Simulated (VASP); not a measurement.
# Pd (Fm-3m) in VASP: a series of runs, part 2 of 2

VASP 6.6.1. The steps go on from the part before.

**4. Single point, PBE, collinear spin, typed start**

This run uses another cell than the first one, of 14.31 Å³/atom, 0.866 times its volume.

File INCAR:

```
SYSTEM = Pd
PREC     = Accurate       ! precision mode
ENCUT    = 520            ! plane-wave cutoff, eV
EDIFF    = 1E-7           ! SCF threshold, eV
ISMEAR   = -1             ! smearing method
SIGMA    = 0.05           ! smearing width, eV
LREAL    = .False.        ! projectors in reciprocal space
LASPH    = .True.         ! aspherical terms in the spheres
NELM     = 150            ! most SCF steps
ALGO     = Normal         ! electronic algorithm
ISIF     = 2              ! what is computed and relaxed
LWAVE    = .False.        ! write WAVECAR
LCHARG   = .True.         ! write CHGCAR
ISPIN    = 2              ! spin polarisation
MAGMOM   = 0.6            ! initial moments
LORBIT   = 11             ! projections on sites
LMAXMIX  = 4              ! l up to which the mixer works
GGA      = PE             ! functional
LELF     = .True.         ! ELF
LVHAR    = .True.       
NBANDS   = 15             ! bands
```

File KPOINTS:

```
Automatic mesh
0
Gamma
  18 18 18
  0 0 0
```

File POSCAR:

```
Pd
1.0
    0.0000000000      1.9268370400      1.9268370400
    1.9268370400      0.0000000000      1.9268370400
    1.9268370400      1.9268370400      0.0000000000
Pd
1
Direct
    0.0000000000      0.0000000000      0.0000000000
```

Potentials or basis: VASP PAW PBE potentials, release 64 (Pd).

The run is started by

```bash
cat potpaw_PBE.64/Pd/POTCAR > POTCAR
mpirun -np 1 vasp_std > vasp.out
```

OUTCAR:

```text
SYSTEM = Pd
   PREC = Accurate
   ENCUT = 520
   EDIFF = 1E-7
   ISMEAR = -1
   LREAL = .False.
   LASPH = .True.
   NELM = 150
   ISIF = 2
   ISPIN = 2
   LORBIT = 11
   GGA = PE

 ion  position               nearest neighbor table
   1  0.000  0.000  0.000-

  LATTYP: Found a face centered cubic cell.
 ALAT       =     3.8536740800

  Lattice vectors:

 A1 = (   0.0000000000,   1.9268370400,   1.9268370400)
 A2 = (   1.9268370400,   0.0000000000,   1.9268370400)
 A3 = (   1.9268370400,   1.9268370400,   0.0000000000)

Analysis of symmetry for initial positions (statically):
=====================================================================
 Subroutine PRICEL returns:
 Original cell was already a primitive cell.

 Routine SETGRP: Setting up the symmetry group for a
 face centered cubic supercell.

 Subroutine GETGRP returns: Found 48 space group operations
 (whereof 48 operations were pure point group operations)
 out of a pool of 48 trial point group operations.

The static configuration has the point symmetry O_h .

Analysis of symmetry for dynamics (positions and initial velocities):
=====================================================================
 Subroutine PRICEL returns:
 Original cell was already a primitive cell.

 Routine SETGRP: Setting up the symmetry group for a
 face centered cubic supercell.

 Subroutine GETGRP returns: Found 48 space group operations
 (whereof 48 operations were pure point group operations)
 out of a pool of 48 trial point group operations.

The dynamic configuration has the point symmetry O_h .

Analysis of structural, dynamic, and magnetic symmetry:
=====================================================================
 Subroutine PRICEL returns:
 Original cell was already a primitive cell.

 Routine SETGRP: Setting up the symmetry group for a
 face centered cubic supercell.

 Subroutine GETGRP returns: Found 48 space group operations
 (whereof 48 operations were pure point group operations)
 out of a pool of 48 trial point group operations.

The overall configuration has the point symmetry O_h .

[... 152 lines left out ...]

 k-point     1 :       0.0000    0.0000    0.0000
  band No.  band energies     occupation
      1       2.9285      1.00000
      2       7.3255      1.00000
      3       7.3255      1.00000
      4       7.3255      1.00000
      5       9.0183      1.00000
      6       9.0183      1.00000
      7      27.5096      0.00000
      8      32.4626      0.00000
      9      32.4626      0.00000
     10      32.4626      0.00000
     11      36.4150      0.00000
     12      37.9055      0.00000
     13      41.5370      0.00000
     14      41.5370      0.00000
[... 403 lines left out ...]
      4       7.6999      1.00000
      5       8.8891      1.00000
      6       9.4436      1.00000
      7      25.4950      0.00000
      8      28.6586      0.00000
      9      32.8887      0.00000
     10      35.1861      0.00000
     11      35.6308      0.00000
     12      36.5036      0.00000
     13      37.2295      0.00000
     14      38.8420      0.00000
     15      43.3074      0.00000

 [... further k-points ...]

 spin component 2

 k-point     1 :       0.0000    0.0000    0.0000
  band No.  band energies     occupation
      1       2.9285      1.00000
      2       7.3257      1.00000
      3       7.3257      1.00000
      4       7.3257      1.00000
      5       9.0185      1.00000
      6       9.0185      1.00000
      7      27.5096      0.00000
      8      32.4626      0.00000
      9      32.4626      0.00000
     10      32.4626      0.00000
     11      36.4154      0.00000
     12      37.9054      0.00000
     13      41.5371      0.00000
     14      41.5371      0.00000
[... 403 lines left out ...]
      4       7.7001      1.00000
      5       8.8893      1.00000
      6       9.4438      1.00000
      7      25.4951      0.00000
      8      28.6586      0.00000
      9      32.8887      0.00000
     10      35.1861      0.00000
     11      35.6309      0.00000
     12      36.5040      0.00000
     13      37.2296      0.00000
     14      38.8420      0.00000
     15      43.3076      0.00000

 [... further k-points ...]
[... 5 lines left out ...]
  --------------------------------------------------------------------------------------
  -------------------------------------------------------------------------------------
  Total        1.2058261      1.2058261      1.2058261      0.0000000      0.0000000     -0.0000000
  in kB      135.0300127    135.0300127    135.0300127      0.0000000      0.0000000     -0.0000000
  external PRESSURE =     135.0300127 kB  Pullay stress =       0.0000000 kB

 VOLUME and BASIS-vectors are now :
 -----------------------------------------------------------------------------
  energy-cutoff  :      520.00
  volume of cell :       14.31
      direct lattice vectors                 reciprocal lattice vectors
     0.000000000  1.926837040  1.926837040    -0.259492624  0.259492624  0.259492624
     1.926837040  0.000000000  1.926837040     0.259492624 -0.259492624  0.259492624
     1.926837040  1.926837040  0.000000000     0.259492624  0.259492624 -0.259492624

 POSITION                                       TOTAL-FORCE (eV/Angst)
 -----------------------------------------------------------------------------------
      0.00000      0.00000      0.00000        -0.000000     -0.000000      0.000000
 -----------------------------------------------------------------------------------
    total drift:                                0.000000      0.000000      0.000000

  FREE ENERGIE OF THE ION-ELECTRON SYSTEM (eV)
  ---------------------------------------------------
  free  energy   TOTEN  =        -5.1904443678 eV

  energy  without entropy=       -5.1730800368  energy(sigma->0) =       -5.18176220

 total charge

# of ion       s       p       d       tot
------------------------------------------
    1        0.507   0.509   8.493   9.509

 magnetization (x)

# of ion       s       p       d       tot
------------------------------------------
    1       -0.000  -0.000   0.000   0.000
```

OSZICAR:

```text
N       E                     dE             d eps       ncg     rms          rms(c)
DAV:   1     0.468799736745E+02    0.46880E+02   -0.45622E+03 11764   0.592E+02
DAV:   2    -0.463143658523E+01   -0.51511E+02   -0.49249E+02 15060   0.161E+02
DAV:   3    -0.545338586324E+01   -0.82195E+00   -0.81890E+00 15347   0.201E+01
DAV:   4    -0.545561019820E+01   -0.22243E-02   -0.22241E-02 13963   0.111E+00
DAV:   5    -0.545562358564E+01   -0.13387E-04   -0.13388E-04 15407   0.757E-02    0.862E+00
DAV:   6    -0.520633580689E+01    0.24929E+00   -0.92294E-01 16712   0.614E+00    0.426E+00
DAV:   7    -0.519370263704E+01    0.12633E-01   -0.20849E-02 16090   0.845E-01    0.221E+00
DAV:   8    -0.519030201386E+01    0.34006E-02   -0.10740E-03 16124   0.199E-01    0.105E+00
DAV:   9    -0.519017077900E+01    0.13123E-03   -0.48094E-04 15391   0.120E-01    0.949E-02
DAV:  10    -0.519023349356E+01   -0.62715E-04   -0.78864E-05 15940   0.510E-02    0.665E-02
DAV:  11    -0.519034850983E+01   -0.11502E-03   -0.27529E-04 16068   0.773E-02    0.415E-02
DAV:  12    -0.519039769970E+01   -0.49190E-04   -0.11431E-04 16397   0.515E-02    0.256E-02
DAV:  13    -0.519042645800E+01   -0.28758E-04   -0.94259E-05 16201   0.469E-02    0.215E-02
DAV:  14    -0.519044413308E+01   -0.17675E-04   -0.22661E-04 16460   0.709E-02    0.315E-03
DAV:  15    -0.519044415020E+01   -0.17121E-07   -0.15207E-06 13554   0.102E-02    0.260E-03
DAV:  16    -0.519044431936E+01   -0.16915E-06   -0.13586E-06 16460   0.567E-03    0.107E-03
DAV:  17    -0.519044436781E+01   -0.48449E-07   -0.12631E-08 10295   0.759E-04
   1 F= -.51904444E+01 E0= -.51817622E+01  d E =-.173643E-01  mag=     0.0000
```

Run time: 62 s. Hardware: 1 thread of Intel Xeon Platinum 8488C (Sapphire Rapids), shared host; peak memory 0.18 GiB.

What came out:

| Item | Value |
| --- | --- |
| Free energy | -5.1904 eV |
| Pressure | 13.5 GPa |
| Band gap on the k mesh | none (metal or under the smearing width) |
| Net moment | 0.00 μB per cell |
| Valence electrons inside the program's atomic spheres | Pd 9.51 |

Levels at points of the mesh, in eV from the Fermi level:
Spin up:
```tsv
k point	band 2	band 3	band 4	band 5	band 6	band 7	band 8	band 9
(0.00, 0.00, 0.00)	-2.98	-2.98	-2.98	-1.29	-1.29	17.20	22.15	22.15
(0.50, 0.00, 0.00)	-3.04	-3.04	-0.03	-0.03	0.95	7.57	16.57	21.40
(0.50, 0.50, 0.00)	-5.36	-0.06	0.31	0.31	3.35	11.09	13.38	13.38
```
Spin down:
| k point | band 3 | band 4 | band 5 | band 6 | band 7 | band 8 |
| --- | --- | --- | --- | --- | --- | --- |
| (0.00, 0.00, 0.00) | -2.98 | -2.98 | -1.29 | -1.29 | 17.20 | 22.15 |
| (0.50, 0.00, 0.00) | -3.04 | -0.03 | -0.03 | 0.95 | 7.57 | 16.57 |
| (0.50, 0.50, 0.00) | -0.06 | 0.31 | 0.31 | 3.35 | 11.09 | 13.38 |

**5. Single point, PBE, collinear spin, typed start**

This run uses another cell than the first one, of 15.64 Å³/atom, 0.946 times its volume.

File INCAR:

```
ALGO = Normal ; EDIFF = 1E-7
ENCUT = 520 ; GGA = PE
ISIF = 2 ; ISMEAR = -1
ISPIN = 2 ; LASPH = True
LCHARG = False ; LMAXMIX = 4
LORBIT = 11 ; LREAL = False
LWAVE = False ; MAGMOM = 0.6
NBANDS = 15 ; NELM = 150
PREC = Accurate ; SIGMA = 0.05
```

File KPOINTS:

```
k-points
0
Gamma
  18 18 18
```

File POSCAR:

```
Pd
1.0
    0.0000000000      1.9846763600      1.9846763600
    1.9846763600      0.0000000000      1.9846763600
    1.9846763600      1.9846763600      0.0000000000
Pd
1
Direct
    0.0000000000      0.0000000000      0.0000000000
```

The run is started by

```bash
cat potpaw_PBE.64/Pd/POTCAR > POTCAR
mpirun -np 1 vasp_std > vasp.out
```

Run time: 63 s. Hardware: 1 thread of Intel Xeon Platinum 8488C (Sapphire Rapids), shared host; peak memory 0.2 GiB.

The run converged. Its results:

```yaml
Free_energy: -5.2263 eV
Pressure: -3.4 GPa
Band_gap_on_the_k_mesh: none (metal or under the smearing width)
Net_moment: 0.18 μB per cell
Site_moments: Pd +0.19 μB
Valence_electrons_inside_the_program's_atomic_spheres: Pd 9.33
```

Levels at points of the mesh, in eV from the Fermi level:
Spin up:
| k point | band 1 | band 2 | band 3 | band 4 | band 5 | band 6 | band 7 | band 8 | band 9 | band 10 |
| --- | --- | --- | --- | --- | --- | --- | --- | --- | --- | --- |
| (0.00, 0.00, 0.00) | -6.71 | -2.66 | -2.66 | -2.66 | -1.19 | -1.19 | 17.15 | 21.59 | 21.59 | 21.59 |
| (0.50, 0.00, 0.00) | -4.91 | -2.69 | -2.69 | -0.11 | -0.11 | 1.14 | 6.82 | 16.49 | 20.51 | 20.51 |
| (0.50, 0.50, 0.00) | -4.96 | -4.72 | -0.13 | 0.16 | 0.16 | 3.35 | 10.15 | 12.88 | 12.88 | 20.71 |
Spin down:
| k point | band 2 | band 3 | band 4 | band 5 | band 6 | band 7 | band 8 | band 9 |
| --- | --- | --- | --- | --- | --- | --- | --- | --- |
| (0.00, 0.00, 0.00) | -2.52 | -2.52 | -2.52 | -1.07 | -1.07 | 17.14 | 21.59 | 21.59 |
| (0.50, 0.00, 0.00) | -2.57 | -2.57 | 0.04 | 0.04 | 1.13 | 6.91 | 16.48 | 20.54 |
| (0.50, 0.50, 0.00) | -4.60 | 0.00 | 0.34 | 0.34 | 3.35 | 10.21 | 12.89 | 12.89 |

**6. Single point, PBE, collinear spin, typed start**

This run uses another cell than the first one, of 15.64 Å³/atom, 0.946 times its volume.

File INCAR:

```
SYSTEM = Pd
  PREC = Accurate
  ENCUT = 520
  EDIFF = 1E-7
  ISMEAR = -1
  SIGMA = 0.05
  LREAL = .False.
  LASPH = .True.
  NELM = 150
  ALGO = Normal
  ISIF = 2
  LWAVE = .False.
  LCHARG = .True.
  ISPIN = 2
  MAGMOM = 0.18
  LORBIT = 11
  LMAXMIX = 4
  GGA = PE
  LELF = .True.
  LVHAR = .True.
  NBANDS = 15
```

File KPOINTS:

```
regular mesh
0
Gamma
  18 18 18
  0 0 0
```

POSCAR is that of step 5.

Potentials or basis: VASP PAW PBE potentials, release 64 (Pd).

The run is started by

```bash
cat potpaw_PBE.64/Pd/POTCAR > POTCAR
mpirun -np 1 vasp_std > vasp.out
```

Run time: 68 s. Hardware: 1 thread of Intel Xeon Platinum 8488C (Sapphire Rapids), shared host; peak memory 0.2 GiB.

Results (log left out):

```yaml
Free_energy: -5.2263 eV
Pressure: -3.4 GPa
Band_gap_on_the_k_mesh: none (metal or under the smearing width)
Net_moment: 0.18 μB per cell
Site_moments: Pd +0.18 μB
Valence_electrons_inside_the_program's_atomic_spheres: Pd 9.33
```

Levels at points of the mesh, in eV from the Fermi level:
Spin up:
| k point | band 3 | band 4 | band 5 | band 6 | band 7 | band 8 |
| --- | --- | --- | --- | --- | --- | --- |
| (0.00, 0.00, 0.00) | -2.66 | -2.66 | -1.19 | -1.19 | 17.15 | 21.59 |
| (0.50, 0.00, 0.00) | -2.69 | -0.11 | -0.11 | 1.14 | 6.82 | 16.49 |
| (0.50, 0.50, 0.00) | -0.13 | 0.16 | 0.16 | 3.35 | 10.15 | 12.88 |
Spin down:
```csv
k point,band 1,band 2,band 3,band 4,band 5,band 6,band 7,band 8,band 9,band 10
"(0.00, 0.00, 0.00)",-6.70,-2.52,-2.52,-2.52,-1.07,-1.07,17.14,21.59,21.59,21.59
"(0.50, 0.00, 0.00)",-4.81,-2.57,-2.57,0.04,0.04,1.13,6.91,16.48,20.54,20.54
"(0.50, 0.50, 0.00)",-4.89,-4.60,0.00,0.34,0.34,3.35,10.21,12.89,12.89,20.74
```

**7. Summary**

| spin | cell | gap on the mesh (eV) | pressure (GPa) | moment (μB) |
| --- | --- | --- | --- | --- |
| off | Fm-3m, 16.52 Å³/atom | none | -10.5 | - |
| collinear, typed start | Fm-3m, 12.1 Å³/atom | none | 74.9 | 0.00 |
| collinear, typed start | Fm-3m, 14.31 Å³/atom | none | 13.5 | 0.00 |
| collinear, typed start | Fm-3m, 15.64 Å³/atom | none | -3.4 | 0.18 |

Alike in all rows: task single point; level PBE; potentials or basis VASP PAW PBE potentials, release 64 (Pd); k mesh 18 × 18 × 18; cutoff (eV) 520; smearing fermi-dirac 0.05 eV.

Every run on the cell as given and a fine mesh finds a metal.

Caveats: the pressure on the cell as given is tens of GPa (some runs).

Absolute energies hang on the potentials; compare differences alone.
